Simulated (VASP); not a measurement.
# What goes wrong when the gap of ZrO2 is computed with a bad input, part 2 of 2

Aim: see how common mistakes in a band-structure run show up, on ZrO2. The starting structure is a measured crystal structure from the Crystallography Open Database. The atoms were first relaxed with LDA in that cell, in a run that isn't shown, and the relaxed structure is the one below.

VASP 6.6.1.

Results so far: reference 3.859 eV; a cutoff far too low 3.936 eV.

### 5. Bands with one electron missing

Level of this step: LDA; plane waves and PAW (Zr_sv, O) (VASP).

A slip made on purpose: one electron missing. Against step 2 the input has NELECT = 47 (also changed: NELM).

Input file INCAR:

```
SYSTEM = ZrO2
PREC = Accurate
ENCUT = 460
EDIFF = 1E-06
NELM = 60
ISMEAR = 0
SIGMA = 0.03
LREAL = .FALSE.
ALGO = Normal
GGA = CA
NBANDS = 40
LASPH = .TRUE.
LORBIT = 11
LWAVE = .FALSE.
LCHARG = .FALSE.
KPAR = 8
NELECT = 47
```

Input file POSCAR:

```
ZrO2
1.0
    3.6120000000      0.0000000000      0.0000000000
    0.0000000000      3.6120000000      0.0000000000
    0.0000000000      0.0000000000      5.2120000000
Zr O
2 4
Direct
    0.5000000000      0.5000000000      0.5000000000
    0.0000000000      0.0000000000      0.0000000000
    0.5000000000      0.0000000000      0.8028184351
    0.5000000000      0.0000000000      0.3028184351
    0.0000000000      0.5000000000      0.6971815649
    0.0000000000      0.5000000000      0.1971815649
```

Input file KPOINTS:

```
Automatic mesh
0
Gamma
6 6 4
0 0 0
```

Input file KPOINTS_OPT:

```
Line mode
8
Line-mode
Reciprocal
  0.00000000   0.00000000   0.00000000 GAMMA
  0.00000000   0.50000000   0.00000000 X

  0.00000000   0.50000000   0.00000000 X
  0.50000000   0.50000000   0.00000000 M

  0.50000000   0.50000000   0.00000000 M
  0.00000000   0.00000000   0.00000000 GAMMA

  0.00000000   0.00000000   0.00000000 GAMMA
  0.00000000   0.00000000   0.50000000 Z

  0.00000000   0.00000000   0.50000000 Z
  0.00000000   0.50000000   0.50000000 R

  0.00000000   0.50000000   0.50000000 R
  0.50000000   0.50000000   0.50000000 A

  0.50000000   0.50000000   0.50000000 A
  0.00000000   0.00000000   0.50000000 Z

  0.00000000   0.50000000   0.00000000 X
  0.00000000   0.50000000   0.50000000 R

  0.50000000   0.50000000   0.00000000 M
  0.50000000   0.50000000   0.50000000 A
```

PAW data sets: Zr_sv and O (LDA family, release 64).

Command:

```
> mpirun -np 8 vasp_std
```

Log:

```text
[... set-up lines as in an earlier step ...]
 entering main loop
       N       E                     dE             d eps       ncg     rms          rms(c)
DAV:   1     0.339489509255E+03    0.33949E+03   -0.23767E+04  2400   0.108E+03
DAV:   2    -0.533043345100E+02   -0.39279E+03   -0.37489E+03  2784   0.329E+02
DAV:   3    -0.763823792015E+02   -0.23078E+02   -0.22736E+02  3504   0.725E+01
DAV:   4    -0.773818181990E+02   -0.99944E+00   -0.99451E+00  3264   0.120E+01
DAV:   5    -0.773935699755E+02   -0.11752E-01   -0.11751E-01  3104   0.131E+00BRMIX: very serious problems
 the old and the new charge density differ
 old charge density:    48.00000 new   47.00000
BRMIX: very serious problems
 the old and the new charge density differ
 old charge density:    48.00000 new   47.00000
BRMIX: very serious problems
 the old and the new charge density differ
 old charge density:    48.00000 new   47.00000
BRMIX: very serious problems
 the old and the new charge density differ
BRMIX: very serious problems
 the old and the new charge density differ
 old charge density:    48.00000 new   47.00000
[...]
DAV:  13    -0.684360413731E+02   -0.76820E-06   -0.55790E-06  3064   0.172E-02
   1 F= -.68436041E+02 E0= -.68434465E+02  d E =-.315310E-02
 Start KPOINTS_OPT (optional k-point list driver)
k-point batch [1-30\72]
       N       E                     dE             ncg
DAV:   1     0.220219449652E+03   -0.24796E+05     2400
DAV:   2    -0.113145556059E+05   -0.11535E+05     2768
DAV:   3    -0.120104907210E+05   -0.69594E+03     3760
DAV:   4    -0.120380495653E+05   -0.27559E+02     3152
DAV:   5    -0.120385545422E+05   -0.50498E+00     3160
DAV:   6    -0.120385583159E+05   -0.37737E-02     2960
DAV:   7    -0.120385584066E+05   -0.90715E-04     3000
DAV:   8    -0.120385584097E+05   -0.30534E-05     1880
DAV:   9    -0.120385584098E+05   -0.17364E-06     1808
[...]
k-point batch [61-72\72]
       N       E                     dE             ncg
DAV:   1     0.245828767234E+05   -0.19231E+05      960
DAV:   2     0.200508752333E+05   -0.45320E+04     1104
DAV:   3     0.197743803381E+05   -0.27649E+03     1448
DAV:   4     0.197644031466E+05   -0.99772E+01     1320
DAV:   5     0.197641960011E+05   -0.20715E+00     1176
DAV:   6     0.197641948415E+05   -0.11596E-02     1176
DAV:   7     0.197641948134E+05   -0.28165E-04     1184
DAV:   8     0.197641948127E+05   -0.66955E-06      856
```

Wall time 23 s (8 MPI ranks of Intel Xeon Platinum 8259CL at 2.50GHz (Skylake/Cascade Lake), shared host); peak memory 1.7 GiB.

From OUTCAR (step 5):

```text
  Total      -13.7899225    -13.7899225    -16.5709788      0.0000000      0.0000000      0.0000000
  in kB     -324.9170617   -324.9170617   -390.4440902      0.0000000      0.0000000      0.0000000
  external PRESSURE =    -346.7594045 kB  Pullay stress =       0.0000000 kB

 POSITION                                       TOTAL-FORCE (eV/Angst)
 -----------------------------------------------------------------------------------
      1.80600      1.80600      2.60600         0.000000      0.000000      0.000000
      0.00000      0.00000      0.00000         0.000000     -0.000000      0.000000
      1.80600      0.00000      4.18429         0.000000      0.000000     -0.236690
      1.80600      0.00000      1.57829         0.000000      0.000000     -0.236690
      0.00000      1.80600      3.63371         0.000000      0.000000      0.236690
      0.00000      1.80600      1.02771         0.000000      0.000000      0.236690
 -----------------------------------------------------------------------------------
    total drift:                                0.000000      0.000000      0.000000

  FREE ENERGIE OF THE ION-ELECTRON SYSTEM (eV)
  ---------------------------------------------------
  free  energy   TOTEN  =       -68.4360413731 eV

  energy  without entropy=      -68.4328882756  energy(sigma->0) =      -68.43446482

[... 2 parts as in an earlier step ...]

[... 1 further part left out ...]
[key lines of the parts left out:]
E-fermi :   5.4018
```

With one electron missing there is no gap to read, since by its occupations the run counts as a metal (its levels may still leave one).

### 6. Bands with a k mesh far too coarse and no band path

A slip made on purpose: a k mesh far too coarse and no band path. Against step 2 the input has a 1×1×1 mesh and no band path (also changed: NELM, NBANDS, NCORE and KPAR).

Edit INCAR of step 5 so:

```diff
@@ -10,3 +10,3 @@
 GGA = CA
-NBANDS = 40
+NBANDS = 30
 LASPH = .TRUE.
@@ -15,3 +15,2 @@
 LCHARG = .FALSE.
-KPAR = 8
-NELECT = 47
+NCORE = 8
```

POSCAR is that of step 5.

Input file KPOINTS:

```
Automatic mesh
0
Gamma
1 1 1
0 0 0
```

Command:

```
> mpirun -np 8 vasp_std
```

Log:

```text
[banner, memory and clock lines left out]
running    8 mpi-ranks, on    1 nodes
[...]
[... a notice as in an earlier step ...]

 LDA part: xc-table for (Slater(with rela. corr.)+CA(PZ))
 , standard interpolation
 POSCAR, INCAR and KPOINTS ok, starting setup
[...]
entering main loop
       N       E                     dE             d eps       ncg     rms          rms(c)
DAV:   1     0.396623155162E+03    0.39662E+03   -0.25700E+04    60   0.149E+03
DAV:   2    -0.500235065267E+02   -0.44665E+03   -0.43853E+03    82   0.411E+02
DAV:   3    -0.739644859584E+02   -0.23941E+02   -0.23861E+02    88   0.919E+01
DAV:   4    -0.751504551272E+02   -0.11860E+01   -0.11816E+01    88   0.155E+01
[...]
DAV:  12    -0.625533662898E+02    0.14785E-05   -0.12189E-04    66   0.618E-02    0.214E-02
DAV:  13    -0.625533650845E+02    0.12053E-05   -0.16020E-05    72   0.242E-02    0.782E-03
DAV:  14    -0.625533651274E+02   -0.42844E-07   -0.12478E-06    36   0.906E-03
   1 F= -.62553365E+02 E0= -.62553365E+02  d E =-.145452E-26
```

Run time: 1.8 s. Hardware: 8 MPI ranks; peak memory 0.8 GiB; 9 s of CPU time.

OUTCAR, selected parts (step 6):

```text
  Total       -9.8546576     -9.8546576     -2.6243636      0.0000000      0.0000000      0.0000000
  in kB     -232.1946615   -232.1946615    -61.8350481      0.0000000      0.0000000      0.0000000
  external PRESSURE =    -175.4081237 kB  Pullay stress =       0.0000000 kB

 POSITION                                       TOTAL-FORCE (eV/Angst)
 -----------------------------------------------------------------------------------
      1.80600      1.80600      2.60600         0.000000     -0.000000     -0.000000
      0.00000      0.00000      0.00000        -0.000000     -0.000000     -0.000000
      1.80600      0.00000      4.18429        -0.000000     -0.000000      1.074907
      1.80600      0.00000      1.57829        -0.000000     -0.000000      1.074907
      0.00000      1.80600      3.63371        -0.000000      0.000000     -1.074907
      0.00000      1.80600      1.02771         0.000000      0.000000     -1.074907
 -----------------------------------------------------------------------------------
    total drift:                                0.000000      0.000000      0.000000

  FREE ENERGIE OF THE ION-ELECTRON SYSTEM (eV)
  ---------------------------------------------------
  free  energy   TOTEN  =       -62.5533651274 eV

  energy  without entropy=      -62.5533651274  energy(sigma->0) =      -62.55336513

[... 1 part as in an earlier step ...]

[... 2 further parts left out ...]
[key lines of the parts left out:]
E-fermi :   6.4385
```

With a k mesh far too coarse and no band path the gap is 3.706 eV, -0.153 eV from the reference, read on the mesh alone.

### 7. All runs side by side

| run | gap (eV) | change (eV) | core minutes |
| --- | --- | --- | --- |
| reference | 3.859 | - | 2.8 |
| no empty bands | - | - | 0.933 |
| a cutoff far too low | 3.936 | 0.077 | 0.693 |
| one electron missing | none | - | 3.07 |
| a k mesh far too coarse and no band path | 3.706 | -0.153 | 0.24 |

Core minutes are wall time times ranks of the run shown, on a shared host.

### 8. What came out

- reference gap: 3.859 eV
- gap with a cutoff far too low: 3.936 eV
- gap with one electron missing: none to read from the occupations
- gap with a k mesh far too coarse and no band path: 3.706 eV
- run with no empty bands: converged

The run without empty bands converged, and still can't show a gap. Finished, but with signs in the output that stand out against the reference: a cutoff far too low, with the gap changed by +0.08 eV (signs: a stress of up to 263.6 GPa and forces of up to 1.07 eV/Å); one electron missing, with no gap to read, since by its occupations the run counts as a metal (its levels may still leave one) (signs: a warning on the charge density, a stress of up to 39.0 GPa and forces of up to 0.24 eV/Å); a k mesh far too coarse and no band path, with the gap changed by -0.15 eV (signs: a stress of up to 23.2 GPa and forces of up to 1.07 eV/Å). Further runs on this material are not shown.

[Lines on the potential files, build, host, timing and source positions are cut from VASP's logs without a mark.]

[Logs are printed without paths, hosts, clocks, repeated set-up lines and the standing remarks that a program may print on its own settings, such as how far it seeks lower states.]

[Hosts, paths, dates, database ids (printed as entryN), source tags and the programs' standing remarks are cut or masked in the printed files.]
